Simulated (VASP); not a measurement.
# K2RbYI6 (Fm-3m) in VASP: single point with PBEsol

Aim: the single point of K2RbYI6 with PBEsol.

Everything below comes from runs of VASP 6.6.1. Logs are shortened: lines on timing, memory, paths and dates and some standing lists are left out, and cuts for length are marked.

### Step 1. The cell of the first run

Symmetry: Fm-3m, No. 225, cubic system. Conventional cell: a = 12.973 Å, b = 12.973 Å, c = 12.973 Å, α = 90.00°, β = 90.00°, γ = 90.00°. Within 4.6 Å of Rb (site symmetry m-3m) lie 6 I at 3.46 Å. Y (site symmetry m-3m) has 6 I at 3.02 Å within 4.0 Å. Within 4.0 Å of I (site symmetry 4mm) lie 1 Y at 3.02 Å and 1 Rb at 3.46 Å.

### Step 2. Single point, PBEsol

POSCAR

```
K2RbYI6
1.0
    9.1735540000      0.0000000000      0.0000000000
    4.5867770000      7.9445308070      0.0000000000
    4.5867770000      2.6481769357      7.4901754760
K Rb Y I
2 1 1 6
Direct
    0.7500000000      0.7500000000      0.7500000000
    0.2500000000      0.2500000000      0.2500000000
    0.5000000000      0.5000000000      0.5000000000
    0.0000000000      0.0000000000      0.0000000000
    0.7670490000      0.2329510000      0.2329510000
    0.2329510000      0.2329510000      0.7670490000
    0.2329510000      0.7670490000      0.7670490000
    0.2329510000      0.7670490000      0.2329510000
    0.7670490000      0.2329510000      0.7670490000
    0.7670490000      0.7670490000      0.2329510000
```

INCAR.step1

```
PREC = Accurate
ENCUT = 520
EDIFF = 1E-6
ISMEAR = 0
SIGMA = 0.01
LREAL = F
LASPH = T
NELM = 100
ALGO = Normal
ISIF = 2
LWAVE = F
LCHARG = T
LMAXMIX = 4
GGA = PS
NBANDS = 51
```

KPOINTS.step1

```
regular mesh
0
Gamma
  4 4 4
```

INCAR.step2

```
PREC = Accurate
ENCUT = 520
EDIFF = 1E-6
ISMEAR = -5
SIGMA = 0.01
LREAL = F
LASPH = T
NELM = 100
ALGO = Normal
ISIF = 2
LWAVE = F
LCHARG = F
LMAXMIX = 4
GGA = PS
LORBIT = 11
NEDOS = 1001
ICHARG = 11
```

KPOINTS.step2

```
regular mesh
0
Gamma
  6 6 6
```

Potentials or basis: VASP PAW PBE potentials, release 64 (K_sv, Rb_sv, Y_sv, I).

Launch:

```sh
cat potpaw_PBE.64/K_sv/POTCAR potpaw_PBE.64/Rb_sv/POTCAR potpaw_PBE.64/Y_sv/POTCAR potpaw_PBE.64/I/POTCAR > POTCAR
cp INCAR.step1 INCAR
cp KPOINTS.step1 KPOINTS
mpirun -np 1 vasp_std > vasp.out
cp INCAR.step2 INCAR
cp KPOINTS.step2 KPOINTS
mpirun -np 1 vasp_std > vasp.out
```

OUTCAR:

```text
PREC = Accurate
   ENCUT = 520
   EDIFF = 1E-6
   ISMEAR = -5
   LREAL = F
   LASPH = T
   NELM = 100
   ISIF = 2
   GGA = PS
   LORBIT = 11
   ICHARG = 11

 ion  position               nearest neighbor table
   1  0.750  0.750  0.750-
   2  0.250  0.250  0.250-
   3  0.500  0.500  0.500-   6 3.46   8 3.46   9 3.46  10 3.46   7 3.46   5 3.46
   4  0.000  0.000  0.000-   6 3.02   8 3.02   9 3.02  10 3.02   7 3.02   5 3.02
   5  0.767  0.233  0.233-   4 3.02   3 3.46
   6  0.233  0.233  0.767-   4 3.02   3 3.46
   7  0.233  0.767  0.767-   4 3.02   3 3.46
   8  0.233  0.767  0.233-   4 3.02   3 3.46
   9  0.767  0.233  0.767-   4 3.02   3 3.46
  10  0.767  0.767  0.233-   4 3.02   3 3.46

  LATTYP: Found a face centered cubic cell.
 ALAT       =    12.9733644820

  Lattice vectors:

 A1 = (   9.1735540000,   0.0000000000,   0.0000000000)
 A2 = (   4.5867770000,   7.9445308070,   0.0000000000)
 A3 = (   4.5867770000,   2.6481769357,   7.4901754760)

Analysis of symmetry for initial positions (statically):
=====================================================================
 Subroutine PRICEL returns:
 Original cell was already a primitive cell.

 Routine SETGRP: Setting up the symmetry group for a
 face centered cubic supercell.

 Subroutine GETGRP returns: Found 48 space group operations
 (whereof 48 operations were pure point group operations)
 out of a pool of 48 trial point group operations.

The static configuration has the point symmetry O_h .

Analysis of symmetry for dynamics (positions and initial velocities):
=====================================================================
 Subroutine PRICEL returns:
 Original cell was already a primitive cell.

 Routine SETGRP: Setting up the symmetry group for a
 face centered cubic supercell.

 Subroutine GETGRP returns: Found 48 space group operations
 (whereof 48 operations were pure point group operations)
 out of a pool of 48 trial point group operations.

The dynamic configuration has the point symmetry O_h .

 Subroutine INISYM returns: Found 48 space group operations
 (whereof 48 operations are pure point group operations),
 and found     1 'primitive' translations

----------------------------------------------------------------------------------------

                                     Primitive cell

  volume of cell :     545.8809

  direct lattice vectors                    reciprocal lattice vectors
     9.173554000  0.000000000  0.000000000     0.109009006 -0.062936379 -0.044502740
     4.586777000  7.944530807  0.000000000     0.000000000  0.125872758 -0.044502740
     4.586777000  2.648176936  7.490175476     0.000000000  0.000000000  0.133508221

  length of vectors
     9.173554000  9.173554000  9.173554000     0.133508221  0.133508221  0.133508221

  position of ions in fractional coordinates (direct lattice)
     0.750000000  0.750000000  0.750000000
     0.250000000  0.250000000  0.250000000
     0.500000000  0.500000000  0.500000000
     0.000000000  0.000000000  0.000000000
     0.767049000  0.232951000  0.232951000
     0.232951000  0.232951000  0.767049000
     0.232951000  0.767049000  0.767049000
     0.232951000  0.767049000  0.232951000
     0.767049000  0.232951000  0.767049000
     0.767049000  0.767049000  0.232951000

  ion indices of the primitive-cell ions
   primitive index   ion index
                 1           1
                 2           2
                 3           3
                 4           4
                 5           5
                 6           6
                 7           7
                 8           8
                 9           9
                10          10

----------------------------------------------------------------------------------------

 KPOINTS: regular mesh

Automatic generation of k-mesh.
 Grid dimensions read from file:
 generate k-points for:    6    6    6

 Generating k-lattice:

  Cartesian coordinates                     Fractional coordinates (reciprocal lattice)
     0.018168168 -0.010489396 -0.007417123     0.166666667 -0.000000000 -0.000000000
     0.000000000  0.020978793 -0.007417123     0.000000000  0.166666667  0.000000000
     0.000000000  0.000000000  0.022251370     0.000000000  0.000000000  0.166666667

  Length of vectors
     0.022251370  0.022251370  0.022251370

  Shift w.r.t. Gamma in fractional coordinates (k-lattice)
     0.000000000  0.000000000  0.000000000

 TETIRR: Found     35 inequivalent tetrahedra from     1296

 Subroutine IBZKPT returns following result:
 ===========================================

 Found     16 irreducible k-points:

 Following reciprocal coordinates:
            Coordinates               Weight
  0.000000  0.000000  0.000000      1.000000
  0.166667  0.000000  0.000000      8.000000
  0.333333  0.000000  0.000000      8.000000
  0.500000  0.000000  0.000000      4.000000
  0.166667  0.166667  0.000000      6.000000
  0.333333  0.166667  0.000000     24.000000
[... 8 lines left out ...]
 -0.333333  0.333333  0.166667     24.000000
 -0.333333  0.500000  0.166667     12.000000
   k-points           NKPTS =     16   k-points in BZ     NKDIM =     16   number of bands    NBANDS=     48
   number of dos      NEDOS =   1001   number of ions     NIONS =     10
   total plane-waves  NPLWV = 343000
   dimension x,y,z NGX =    70 NGY =   70 NGZ =   70
   dimension x,y,z NGXF=   140 NGYF=  140 NGZF=  140
   ions per type =               2   1   1   6
   NGX,Y,Z   is equivalent  to a cutoff of  12.69, 12.69, 12.69 a.u.
   NGXF,Y,Z  is equivalent  to a cutoff of  25.37, 25.37, 25.37 a.u.
 SYSTEM =  unknown system
   PREC   = accura    normal or accurate (medium, high low for compatibility)
   ISTART =      0    job   : 0-new  1-cont  2-samecut
   ICHARG =     11    charge: 1-file 2-atom 10-const
   ISPIN  =      1    spin polarized calculation?
   LNONCOLLINEAR =      F non collinear calculations
   LSORBIT =      F    spin-orbit coupling
   LASPH  =      T    aspherical Exc in radial PAW
   ENCUT  =  520.0 eV  38.22 Ry    6.18 a.u.  17.06 17.06 17.06*2*pi/ulx,y,z
   NELM   =    100;   NELMIN=  2; NELMDL=  0     # of ELM steps
   EDIFF  = 0.1E-05   stopping-criterion for ELM
   LREAL  =      F    real-space projection
   EDIFFG = 0.1E-04   stopping-criterion for IOM
   NSW    =      0    number of steps for IOM
   IBRION =     -1    ionic relax: 0-MD 1-quasi-New 2-CG
   NFREE  =      0    steps in history (QN), initial steepest desc. (CG)
   ISIF   =      2    stress and relaxation
   ISYM   =      2    0-nonsym 1-usesym 2-fastsym
   POTIM  = 0.5000    time-step for ionic-motion
   TEBEG  =    0.0;   TEEND  =   0.0 temperature during run
   PSTRESS=    0.0 pullay stress
   NELECT =      80.0000    total number of electrons
   NUPDOWN=      -1.0000    fix difference up-down
   EMIN   =  10.00;   EMAX   =-10.00  energy-range for DOS
   EFERMI =   0.00;   METHOD = LEGACY
   ISMEAR =    -5;   SIGMA  =   0.01  broadening in eV -4-tet -1-fermi 0-gaus
   EFERMI_NEDOS =   21; number of points for ismear=-14 and -15
   IALGO  =     38    algorithm
   IMIX   =      4    mixing-type and parameters
     AMIX     =   0.40;   BMIX     =  1.00
     AMIX_MAG =   1.60;   BMIX_MAG =  1.00
  volume/ion in A,a.u.               =      54.59       368.38
  Fermi-wavevector in a.u.,A,eV,Ry     =   0.863122  1.631064 10.136063  0.744980
  Thomas-Fermi vector in A             =   1.981025
   LORBIT       =     11    0 simple, 1 ext, 2 COOP (PROOUT), +10 PAW based schemes
   GGA     = PS    functional components
   LHFCALC =     F    Hartree Fock is set to
   AEXX    =    0.0000 exact exchange contribution
   IVDW    =     0    specifies the selected vdW correction
   LEPSILON=     F    determine dielectric tensor
   LRPA    =     F    only Hartree local field effects (RPA)
 non-spin polarized calculation
 Fermi weights with tetrahedron method with Bloechl corrections
  energy-cutoff  :      520.00
  volume of cell :      545.88
 maximum number of plane-waves:     14731
 NGX is ok and might be reduce to    70

 number of electron      80.0000001 magnetization

 Free energy of the ion-electron system (eV)
  ---------------------------------------------------
  ext. energy  EPLUGINS =         0.00000000
  ---------------------------------------------------
  free energy    TOTEN  =       -33.92520282 eV

  energy without entropy =      -33.92520282  energy(sigma->0) =      -33.92520282

 E-fermi :  -0.4923     XC(G=0):  -6.6736

 val. band max:       -0.5100359839   @ k =   0.0000   0.0000   0.0000
 cond. band min:       2.5967234024   @ k =   0.0000   0.0000   0.0000
 fundamental gap:      3.1067593863
 Fermi energy:        -0.4923260620

 k-point     1 :       0.0000    0.0000    0.0000
  band No.  band energies     occupation
      1     -42.4360      2.00000
      2     -30.6504      2.00000
      3     -30.6504      2.00000
      4     -25.8271      2.00000
      5     -22.4314      2.00000
      6     -22.4314      2.00000
[... 40 lines left out ...]
     47       4.5757      0.00000
     48       4.6840      0.00000
[... 763 lines left out ...]
     47       4.5188      0.00000
     48       4.6068      0.00000

------------------------ aborting loop because EDIFF is reached ----------------------------------------

  FORCE on cell =-STRESS in cart. coord.  units (eV):
  Direction    XX          YY          ZZ          XY          YZ          ZX
  --------------------------------------------------------------------------------------
  -------------------------------------------------------------------------------------
  Total       -2.6209188     -2.6209188     -2.6209188      0.0000000     -0.0000000      0.0000000
  in kB       -7.6924783     -7.6924783     -7.6924783      0.0000000     -0.0000000      0.0000000
  external PRESSURE =      -7.6924783 kB  Pullay stress =       0.0000000 kB

 VOLUME and BASIS-vectors are now :
 -----------------------------------------------------------------------------
  energy-cutoff  :      520.00
  volume of cell :      545.88
      direct lattice vectors                 reciprocal lattice vectors
     9.173554000  0.000000000  0.000000000     0.109009006 -0.062936379 -0.044502740
     4.586777000  7.944530807  0.000000000     0.000000000  0.125872758 -0.044502740
     4.586777000  2.648176936  7.490175476     0.000000000  0.000000000  0.133508221

 POSITION                                       TOTAL-FORCE (eV/Angst)
 -----------------------------------------------------------------------------------
     13.76033      7.94453      5.61763        -0.000000     -0.000000     -0.000000
      4.58678      2.64818      1.87254        -0.000000     -0.000000     -0.000000
      9.17355      5.29635      3.74509        -0.000000     -0.000000     -0.000000
      0.00000      0.00000      0.00000        -0.000000     -0.000000     -0.000000
      9.17355      2.46758      1.74484        -0.000000     -0.128080     -0.090566
      6.72377      3.88197      5.74533        -0.110920     -0.064040      0.090566
      9.17355      8.12513      5.74533        -0.000000      0.128080      0.090566
      6.72377      6.71074      1.74484        -0.110920      0.064040     -0.090566
     11.62334      3.88197      5.74533         0.110920     -0.064040      0.090566
     11.62334      6.71074      1.74484         0.110920      0.064040     -0.090566
 -----------------------------------------------------------------------------------
    total drift:                               -0.000000     -0.000000     -0.000000

  FREE ENERGIE OF THE ION-ELECTRON SYSTEM (eV)
  ---------------------------------------------------
  free  energy   TOTEN  =       -33.9252028185 eV

  energy  without entropy=      -33.9252028185  energy(sigma->0) =      -33.92520282

 total charge

# of ion       s       p       d       f       tot
--------------------------------------------------
    1        1.945   5.562   0.003   0.000   7.510
    2        1.945   5.562   0.003   0.000   7.510
    3        1.941   5.348   0.032   0.000   7.320
    4        2.176   6.319   0.814   0.048   9.357
    5        1.496   2.825   0.004   0.000   4.325
    6        1.496   2.825   0.004   0.000   4.325
    7        1.496   2.825   0.004   0.000   4.325
    8        1.496   2.825   0.004   0.000   4.325
    9        1.496   2.825   0.004   0.000   4.325
   10        1.496   2.825   0.004   0.000   4.325
--------------------------------------------------
tot         16.983  39.739   0.878   0.048  57.648
```

It took 11 min on 1 thread of AMD EPYC 7R13 (Zen 3), shared host; peak memory 0.9 GiB.

What came out:

- Valence electrons inside the program's atomic spheres: K 7.51; Rb 7.32; Y 9.36; I 4.33

Caveat: the PAW data sets were made with another functional, which shifts forces and pressure a little; spin-orbit coupling is left out, which moves the levels of the heavy elements.
